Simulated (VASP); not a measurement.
# Which magnetic order does FeCuSO take?, part 2 of 5

Aim: compare collinear orders of FeCuSO. The start is a cell from a database of measured crystal structures.

VASP 6.6.1, plane waves and PAW; the level of theory is named at each step.

So far: The starting structure; Magnetic order, start order fm, signs ++++.

**2. Magnetic order, start order fm, signs ++++ (continued)**

Level of this step: PBE, DFT+U (Cu d 5 eV, Fe d 3 eV), spin-polarised, from parallel moments; plane waves and PAW (Cu, Fe, S, O) (VASP).

From OUTCAR (step 2):

```text
ion  position               nearest neighbor table
   1  0.500  0.500  0.500-   5 2.34   6 2.34   6 2.34   5 2.34   2 2.70   2 2.70   2 2.70   2 2.70

  LATTYP: Found a simple tetragonal cell.
 ALAT       =     3.8219000000
 C/A-ratio  =     2.2619639446

 Subroutine GETGRP returns: Found 16 space group operations
 (whereof  8 operations were pure point group operations)

The static configuration has the point symmetry D_2d.
 The point group associated with its full space group is D_4h.

 Found     12 irreducible k-points:

   k-points           NKPTS =     12   k-points in BZ     NKDIM =     12   number of bands    NBANDS=     45

   dimension x,y,z NGX =    20 NGY =   20 NGZ =   48
   dimension x,y,z NGXF=    40 NGYF=   40 NGZF=   96

   ENCUT  =  480.0 eV  35.28 Ry    5.94 a.u.   6.83  6.83 15.44*2*pi/ulx,y,z

   NELECT =      62.0000    total number of electrons

 k-points in reciprocal lattice and weights: Automatic mesh
   0.00000000  0.00000000  0.00000000       0.020
   0.20000000  0.00000000  0.00000000       0.080
   0.40000000  0.00000000  0.00000000       0.080
   0.20000000  0.20000000  0.00000000       0.080
   0.40000000  0.20000000  0.00000000       0.160
   0.40000000  0.40000000  0.00000000       0.080
   0.00000000  0.00000000  0.50000000       0.020
   0.20000000  0.00000000  0.50000000       0.080
   0.40000000  0.00000000  0.50000000       0.080
   0.20000000  0.20000000  0.50000000       0.080
   0.40000000  0.20000000  0.50000000       0.160
   0.40000000  0.40000000  0.50000000       0.080

atom =   1  type =  1  l = 2

 onsite density matrix

spin component  1

  0.9500 -0.0000 -0.0000 -0.0000  0.0000
 -0.0000  0.9240  0.0000  0.0000  0.0000
 -0.0000  0.0000  0.9531 -0.0000 -0.0000
 -0.0000  0.0000 -0.0000  0.9240 -0.0000
  0.0000  0.0000 -0.0000 -0.0000  0.9572

spin component  2

  0.9464 -0.0000 -0.0000 -0.0000 -0.0000
 -0.0000  0.9191  0.0000  0.0000 -0.0000
 -0.0000  0.0000  0.9475 -0.0000 -0.0000
 -0.0000  0.0000 -0.0000  0.9191 -0.0000
 -0.0000 -0.0000 -0.0000 -0.0000  0.9316

 occupancies and eigenvectors

  o =  0.9191  v =  0.0000  0.0000  0.0000  0.0000  0.0000  0.0000  0.9766 -0.0000  0.2150  0.0000      0.0000  0.0000  0.0000  0.0000  0.0000  0.0000  0.0000  0.0000  0.0000  0.0000
  o =  0.9191  v =  0.0000  0.0000  0.0000  0.0000  0.0000  0.0000  0.2150  0.0000 -0.9766  0.0000      0.0000  0.0000  0.0000  0.0000  0.0000  0.0000  0.0000  0.0000  0.0000  0.0000
  o =  0.9240  v =  0.0000 -0.0454  0.0000  0.9990  0.0000  0.0000  0.0000  0.0000  0.0000  0.0000      0.0000  0.0000  0.0000  0.0000  0.0000  0.0000  0.0000  0.0000  0.0000  0.0000
  o =  0.9240  v =  0.0000  0.9990  0.0000  0.0454 -0.0000  0.0000  0.0000  0.0000  0.0000  0.0000      0.0000  0.0000  0.0000  0.0000  0.0000  0.0000  0.0000  0.0000  0.0000  0.0000
  o =  0.9316  v =  0.0000  0.0000  0.0000  0.0000  0.0000  0.0000 -0.0000  0.0000 -0.0000  1.0000      0.0000  0.0000  0.0000  0.0000  0.0000  0.0000  0.0000  0.0000  0.0000  0.0000
  o =  0.9464  v =  0.0000  0.0000  0.0000  0.0000  0.0000  1.0000  0.0000  0.0000  0.0000  0.0000      0.0000  0.0000  0.0000  0.0000  0.0000  0.0000  0.0000  0.0000  0.0000  0.0000
  o =  0.9475  v =  0.0000  0.0000  0.0000  0.0000  0.0000  0.0000  0.0000 -1.0000 -0.0000  0.0000      0.0000  0.0000  0.0000  0.0000  0.0000  0.0000  0.0000  0.0000  0.0000  0.0000
  o =  0.9500  v =  1.0000  0.0000  0.0000  0.0000  0.0000  0.0000  0.0000  0.0000  0.0000  0.0000      0.0000  0.0000  0.0000  0.0000  0.0000  0.0000  0.0000  0.0000  0.0000  0.0000
  o =  0.9531  v =  0.0000 -0.0000  1.0000 -0.0000  0.0000  0.0000  0.0000  0.0000  0.0000  0.0000      0.0000  0.0000  0.0000  0.0000  0.0000  0.0000  0.0000  0.0000  0.0000  0.0000
  o =  0.9572  v =  0.0000  0.0000 -0.0000  0.0000  1.0000  0.0000  0.0000  0.0000  0.0000  0.0000      0.0000  0.0000  0.0000  0.0000  0.0000  0.0000  0.0000  0.0000  0.0000  0.0000

atom =   2  type =  1  l = 2

 onsite density matrix

spin component  1

  0.9500 -0.0000  0.0000 -0.0000 -0.0000
 -0.0000  0.9240  0.0000 -0.0000  0.0000
  0.0000  0.0000  0.9531  0.0000  0.0000
 -0.0000 -0.0000  0.0000  0.9240  0.0000
 -0.0000  0.0000  0.0000  0.0000  0.9572

spin component  2

  0.9464 -0.0000  0.0000 -0.0000  0.0000
 -0.0000  0.9191  0.0000  0.0000 -0.0000
  0.0000  0.0000  0.9475  0.0000  0.0000
 -0.0000  0.0000  0.0000  0.9191  0.0000
  0.0000 -0.0000  0.0000  0.0000  0.9316

 occupancies and eigenvectors

  o =  0.9191  v =  0.0000  0.0000  0.0000  0.0000  0.0000  0.0000 -0.1947 -0.0000 -0.9809 -0.0000      0.0000  0.0000  0.0000  0.0000  0.0000  0.0000  0.0000  0.0000  0.0000  0.0000
  o =  0.9191  v =  0.0000  0.0000  0.0000  0.0000  0.0000  0.0000  0.9809 -0.0000 -0.1947  0.0000      0.0000  0.0000  0.0000  0.0000  0.0000  0.0000  0.0000  0.0000  0.0000  0.0000
  o =  0.9240  v =  0.0000  0.3997 -0.0000  0.9167  0.0000  0.0000  0.0000  0.0000  0.0000  0.0000      0.0000  0.0000  0.0000  0.0000  0.0000  0.0000  0.0000  0.0000  0.0000  0.0000
  o =  0.9240  v =  0.0000 -0.9167 -0.0000  0.3997 -0.0000  0.0000  0.0000  0.0000  0.0000  0.0000      0.0000  0.0000  0.0000  0.0000  0.0000  0.0000  0.0000  0.0000  0.0000  0.0000
  o =  0.9316  v =  0.0000  0.0000  0.0000  0.0000  0.0000  0.0000 -0.0000  0.0000  0.0000  1.0000      0.0000  0.0000  0.0000  0.0000  0.0000  0.0000  0.0000  0.0000  0.0000  0.0000
  o =  0.9464  v =  0.0000  0.0000  0.0000  0.0000  0.0000  1.0000  0.0000  0.0000  0.0000  0.0000      0.0000  0.0000  0.0000  0.0000  0.0000  0.0000  0.0000  0.0000  0.0000  0.0000
  o =  0.9475  v =  0.0000  0.0000  0.0000  0.0000  0.0000  0.0000  0.0000 -1.0000  0.0000  0.0000      0.0000  0.0000  0.0000  0.0000  0.0000  0.0000  0.0000  0.0000  0.0000  0.0000
  o =  0.9500  v =  1.0000  0.0000  0.0000  0.0000  0.0000  0.0000  0.0000  0.0000  0.0000  0.0000      0.0000  0.0000  0.0000  0.0000  0.0000  0.0000  0.0000  0.0000  0.0000  0.0000
  o =  0.9531  v =  0.0000  0.0000  1.0000  0.0000 -0.0000  0.0000  0.0000  0.0000  0.0000  0.0000      0.0000  0.0000  0.0000  0.0000  0.0000  0.0000  0.0000  0.0000  0.0000  0.0000
  o =  0.9572  v =  0.0000  0.0000 -0.0000  0.0000 -1.0000  0.0000  0.0000  0.0000  0.0000  0.0000      0.0000  0.0000  0.0000  0.0000  0.0000  0.0000  0.0000  0.0000  0.0000  0.0000

atom =   3  type =  2  l = 2

 onsite density matrix

spin component  1

  0.9757 -0.0000  0.0000 -0.0000 -0.0000
 -0.0000  0.9758 -0.0000  0.0000 -0.0000
  0.0000 -0.0000  0.9666 -0.0000 -0.0000
 -0.0000  0.0000 -0.0000  0.9758 -0.0000
 -0.0000 -0.0000 -0.0000 -0.0000  1.0228

spin component  2

  0.5173 -0.0000  0.0000  0.0000  0.0000
 -0.0000  0.1283  0.0000  0.0000  0.0000
  0.0000  0.0000  0.1355 -0.0000 -0.0000
[...]
-0.0000  0.9758 -0.0000  0.0000 -0.0000
  0.0000 -0.0000  0.9666 -0.0000  0.0000
 -0.0000  0.0000 -0.0000  0.9758  0.0000
 -0.0000 -0.0000  0.0000  0.0000  1.0228

spin component  2

  0.5173 -0.0000  0.0000  0.0000  0.0000
 -0.0000  0.1283  0.0000  0.0000 -0.0000
  0.0000  0.0000  0.1355  0.0000  0.0000
  0.0000  0.0000  0.0000  0.1283 -0.0000
  0.0000 -0.0000  0.0000 -0.0000  0.1950

 occupancies and eigenvectors

  o =  0.1283  v =  0.0000  0.0000  0.0000  0.0000  0.0000  0.0000  0.8779  0.0000 -0.4789 -0.0000      0.0000  0.0000  0.0000  0.0000  0.0000  0.0000  0.0000  0.0000  0.0000  0.0000
  o =  0.1283  v =  0.0000  0.0000  0.0000  0.0000  0.0000  0.0000 -0.4789  0.0000 -0.8779  0.0000      0.0000  0.0000  0.0000  0.0000  0.0000  0.0000  0.0000  0.0000  0.0000  0.0000
  o =  0.1355  v =  0.0000  0.0000  0.0000  0.0000  0.0000  0.0000 -0.0000  1.0000  0.0000 -0.0000      0.0000  0.0000  0.0000  0.0000  0.0000  0.0000  0.0000  0.0000  0.0000  0.0000
  o =  0.1950  v =  0.0000  0.0000  0.0000  0.0000  0.0000  0.0000  0.0000  0.0000 -0.0000  1.0000      0.0000  0.0000  0.0000  0.0000  0.0000  0.0000  0.0000  0.0000  0.0000  0.0000
  o =  0.5173  v =  0.0000  0.0000  0.0000  0.0000  0.0000  1.0000  0.0000  0.0000  0.0000  0.0000      0.0000  0.0000  0.0000  0.0000  0.0000  0.0000  0.0000  0.0000  0.0000  0.0000
  o =  0.9666  v =  0.0000  0.0000 -1.0000  0.0000  0.0000  0.0000  0.0000  0.0000  0.0000  0.0000      0.0000  0.0000  0.0000  0.0000  0.0000  0.0000  0.0000  0.0000  0.0000  0.0000
  o =  0.9757  v =  1.0000  0.0000  0.0000  0.0000  0.0000  0.0000  0.0000  0.0000  0.0000  0.0000      0.0000  0.0000  0.0000  0.0000  0.0000  0.0000  0.0000  0.0000  0.0000  0.0000
  o =  0.9758  v =  0.0000  0.9980  0.0000  0.0631  0.0000  0.0000  0.0000  0.0000  0.0000  0.0000      0.0000  0.0000  0.0000  0.0000  0.0000  0.0000  0.0000  0.0000  0.0000  0.0000
  o =  0.9758  v =  0.0000 -0.0631  0.0000  0.9980 -0.0000  0.0000  0.0000  0.0000  0.0000  0.0000      0.0000  0.0000  0.0000  0.0000  0.0000  0.0000  0.0000  0.0000  0.0000  0.0000
  o =  1.0228  v =  0.0000  0.0000 -0.0000  0.0000 -1.0000  0.0000  0.0000  0.0000  0.0000  0.0000      0.0000  0.0000  0.0000  0.0000  0.0000  0.0000  0.0000  0.0000  0.0000  0.0000

 average (electrostatic) potential at core
       1 -65.8731       2 -65.8731       3 -47.6966       4 -47.6966       5 -87.6430
       6 -87.6430       7 -72.3706       8 -72.3706

 E-fermi :   3.4314

 spin component 1
 k-point     1 :       0.0000    0.0000    0.0000
  band No.  band energies     occupation
    ...
     29       1.3252      1.00000
     30       1.3758      1.00000
     31       1.4651      1.00000
     32       2.1287      1.00000
     33       2.1287      1.00000
     34       3.4626      0.18914
     35       4.1051      0.00000
     36       4.1051      0.00000
     37       5.0499      0.00000
     38       8.1050      0.00000
    ...

 k-point     2 :       0.2000    0.0000    0.0000
  band No.  band energies     occupation
    ...
     31       1.2924      1.00000
     32       1.8311      1.00000
     33       2.5798      1.00000
     34       3.3170      0.99940
     35       3.3643      0.97121
     36       4.0405      0.00000
     37       6.0632      0.00000
     38       8.3620      0.00000
     39       8.5912      0.00000
     40       8.6128      0.00000
    ...

 k-point     3 :       0.4000    0.0000    0.0000
  band No.  band energies     occupation
    ...
     31       1.2880      1.00000
     32       1.6933      1.00000
     33       2.9704      1.00000
     34       3.1824      1.00000
     35       3.2638      1.00000
     36       3.7855      0.00000
     37       7.5344      0.00000
     38       7.6552      0.00000
     39       8.2057      0.00000
     40       9.1591      0.00000
    ...

 k-point     4 :       0.2000    0.2000    0.0000
  band No.  band energies     occupation
    ...
     32       2.0366      1.00000
     33       2.1085      1.00000
     34       3.2531      1.00000
     35       3.2645      1.00000
     36       3.3757      0.94243
     37       6.6451      0.00000
     38       8.5124      0.00000
     39       9.2836      0.00000
     40       9.6274      0.00000
     41       9.9091      0.00000
    ...

 k-point     5 :       0.4000    0.2000    0.0000
  band No.  band energies     occupation
    ...
     32       2.0049      1.00000
     33       2.4780      1.00000
     34       2.6833      1.00000
     35       2.9336      1.00000
     36       3.1087      1.00000
     37       7.7947      0.00000
     38       8.2653      0.00000
     39       8.9079      0.00000
     40       9.2572      0.00000
     41      10.2843      0.00000
    ...

 k-point     6 :       0.4000    0.4000    0.0000
  band No.  band energies     occupation
    ...
     32       1.9047      1.00000
     33       1.9514      1.00000
     34       2.2376      1.00000
     35       2.2759      1.00000
     36       2.3699      1.00000
     37       8.0187      0.00000
     38       8.4994      0.00000
     39       9.1757      0.00000
     40       9.3252      0.00000
     41       9.7836      0.00000
    ...

  Total       -0.2346275     -0.2346275     -3.1869942      0.0000000      0.0000000      0.0000000
  in kB       -2.9769115     -2.9769115    -40.4360034      0.0000000      0.0000000      0.0000000
  external PRESSURE =     -15.4632755 kB  Pullay stress =       0.0000000 kB

  energy-cutoff  :      480.00
  volume of cell :      126.28
      direct lattice vectors                 reciprocal lattice vectors
     3.821900000  0.000000000  0.000000000     0.261649965  0.000000000  0.000000000
     0.000000000  3.821900000  0.000000000     0.000000000  0.261649965  0.000000000
     0.000000000  0.000000000  8.645000000     0.000000000  0.000000000  0.115673800

 POSITION                                       TOTAL-FORCE (eV/Angst)
 -----------------------------------------------------------------------------------
      1.91095      1.91095      4.32250        -0.000000      0.000000      0.000000
      0.00000      0.00000      4.32250         0.000000     -0.000000      0.000000
      0.00000      0.00000      0.00000         0.000000     -0.000000      0.000000
      1.91095      1.91095      0.00000         0.000000     -0.000000      0.000000
      0.00000      1.91095      5.66939         0.000000     -0.000000      0.065328
      1.91095      0.00000      2.97561         0.000000     -0.000000     -0.065328
      0.00000      1.91095      0.64319         0.000000     -0.000000     -0.212767
      1.91095      0.00000      8.00181         0.000000     -0.000000      0.212767
 -----------------------------------------------------------------------------------
    total drift:                               -0.000000      0.000000      0.000000

  FREE ENERGIE OF THE ION-ELECTRON SYSTEM (eV)
  ---------------------------------------------------
  free  energy   TOTEN  =       -39.1766748411 eV

  energy  without entropy=      -39.1720452515  energy(sigma->0) =      -39.17436005

 total charge
# of ion       s       p       d       tot
------------------------------------------
    1        0.362   0.367   9.350  10.078
    2        0.362   0.367   9.350  10.078
    3        0.340   0.427   5.998   6.765
    4        0.340   0.427   5.998   6.765
    5        1.341   2.309   0.000   3.650
    6        1.341   2.309   0.000   3.650
    7        1.566   3.439   0.000   5.005
    8        1.566   3.439   0.000   5.005
--------------------------------------------------
tot          7.216  13.083  30.695  50.995

 magnetization (x)
# of ion       s       p       d       tot
------------------------------------------
    1       -0.000   0.006   0.045   0.051
    2       -0.000   0.006   0.045   0.051
    3        0.036   0.030   3.810   3.875
    4        0.036   0.030   3.810   3.875
    5        0.003   0.078   0.000   0.081
    6        0.003   0.078   0.000   0.081
    7        0.018   0.271   0.000   0.289
    8        0.018   0.271   0.000   0.289
--------------------------------------------------
tot          0.113   0.771   7.708   8.592

[... 6 further parts left out ...]
```

The magnetic state follows from one typed start and may not be the lowest. The k-mesh is coarse for a metal.

This step gave:

| Quantity | Value |
| --- | --- |
| electronic cycles | 41 |
| electrons | 62 |
| free energy (TOTEN) | -39.18 eV |
| energy at zero smearing | -39.17 eV |
| Fermi energy | 3.431 eV |
| moment of the cell, from the last line of the log | 8.842 μB |
| labelled metallic, from the levels on this mesh | yes |

Spin moment in the PAW sphere by atom:

```
atom  spin moment in the PAW sphere (μB)
 Cu1                                0.05
 Cu2                                0.05
 Fe3                                3.88
 Fe4                                3.88
  S5                                0.08
  S6                                0.08
  O7                                0.29
  O8                                0.29
```

Force by atom:

```
atom  x (eV/Å)  y (eV/Å)  z (eV/Å)   size
 Cu1     0.000     0.000     0.000  0.000
 Cu2     0.000     0.000     0.000  0.000
 Fe3     0.000     0.000     0.000  0.000
 Fe4     0.000     0.000     0.000  0.000
  S5     0.000     0.000     0.065  0.065
  S6     0.000     0.000    -0.065  0.065
  O7     0.000     0.000    -0.213  0.213
  O8     0.000     0.000     0.213  0.213
```

Spin density in the ac plane at fractional y = 0.000, with atoms of Cu and Fe and S and O within 0.2 Å of it.

Ten even steps from '_' (0.0 e/Å³) to '@' (5.4 e/Å³), each cell a mean:
```
##++::__________________--**
::..______________________..
____________________________
____________________________
____________________________
____________________________
____________________________
____________________________
____________________________
____________________________
____________________________
____________________________
____________________________
____________________________
____________________________
____________________________
____________________________
____________________________
____________________________
____________________________
____________________________
..__________________________
++--..__________________..==
@@##::__________________--%%
```
Columns run along a (3.8 Å), rows up along c (8.6 Å). Atoms in or near the plane, at fractional coordinates: Cu at (0.00, 0.50), Fe at (0.00, 0.00), S at (0.50, 0.34), O at (0.50, 0.93).

Valence density in the ac plane at fractional y = 0.000, with atoms of Cu and Fe and S and O within 0.2 Å of it. It is the smooth field of the valence electrons, not physical close to the nuclei.

Values in e/Å³, 24 rows by 14 columns, each cell a mean:
```
 6  4  2  1  1  2  4  5  3  1  1  1  2  5
 2  1  1  0  1  3  6  7  5  2  1  0  1  1
 0  0  0  0  1  2  4  5  3  1  0  0  0  0
 0  0  0  0  0  1  1  1  1  0  0  0  0  0
 0  0  0  0  0  0  0  0  0  0  0  0  0  0
 0  0  0  0  0  0  0  0  0  0  0  0  0  0
 0  0  0  0  0  0  0  0  0  0  0  0  0  0
 0  0  0  0  0  0  0  0  0  0  0  0  0  0
 0  0  0  0  0  0  0  0  0  0  0  0  0  0
 1  1  0  0  0  0  0  0  0  0  0  0  0  1
 7  4  1  0  0  0  0  0  0  0  0  1  2  5
16 11  3  1  0  0  0  0  0  0  0  1  5 12
11  8  2  1  0  0  0  0  0  0  0  1  4  9
 3  2  1  0  1  1  1  1  1  1  1  0  1  2
 0  0  0  0  1  1  1  1  1  1  1  0  0  0
 0  0  0  0  1  1  0  0  1  1  1  0  0  0
 0  0  0  0  1  1  1  1  1  1  1  0  0  0
 0  0  0  0  0  1  1  1  1  1  0  0  0  0
 0  0  0  0  0  0  0  0  0  0  0  0  0  0
 0  0  0  0  0  0  0  0  0  0  0  0  0  0
 0  0  0  0  0  0  0  0  0  0  0  0  0  0
 1  1  0  0  0  0  0  0  0  0  0  0  0  1
 4  3  1  0  0  0  0  0  0  0  0  0  1  3
 8  5  2  1  0  1  1  1  1  1  0  1  3  6
```
Columns run along a (3.8 Å), rows up along c (8.6 Å). Atoms in or near the plane, at fractional coordinates: Cu at (0.00, 0.50), Fe at (0.00, 0.00), S at (0.50, 0.34), O at (0.50, 0.93).

The largest moment at the end is 3.88 μB, and the moments of the cell sum to 8.84 μB.

Measured cost of this study's runs, whether or not they are used above (VASP, SCF, FeCuSO, 8 atoms, k-mesh 5×5×2, cutoff 480 eV), all on 2 MPI ranks of Intel Xeon 6975P-C (Granite Rapids), shared host:

| level | runs | wall time |
| --- | --- | --- |
| PBE+U, spin-polarised | 6 | 50 to 78 s each |
| PBE+U | 1 | 27 s |

(Continued in part 3 of 5.)

[Lines on the potential files, build, host, timing and source positions are cut from VASP's logs without a mark.]

[Logs are printed without paths, hosts, clocks, repeated set-up lines and the standing remarks that a program may print on its own settings, such as how far it seeks lower states.]

[Hosts, paths, dates, database ids (printed as entryN), source tags and the programs' standing remarks are cut or masked in the printed files.]

[In band tables of VASP the shares of atoms and orbitals are scaled to a sum of 1 inside the atoms' spheres.]

[Runs that stopped without an error message from VASP are left out.]
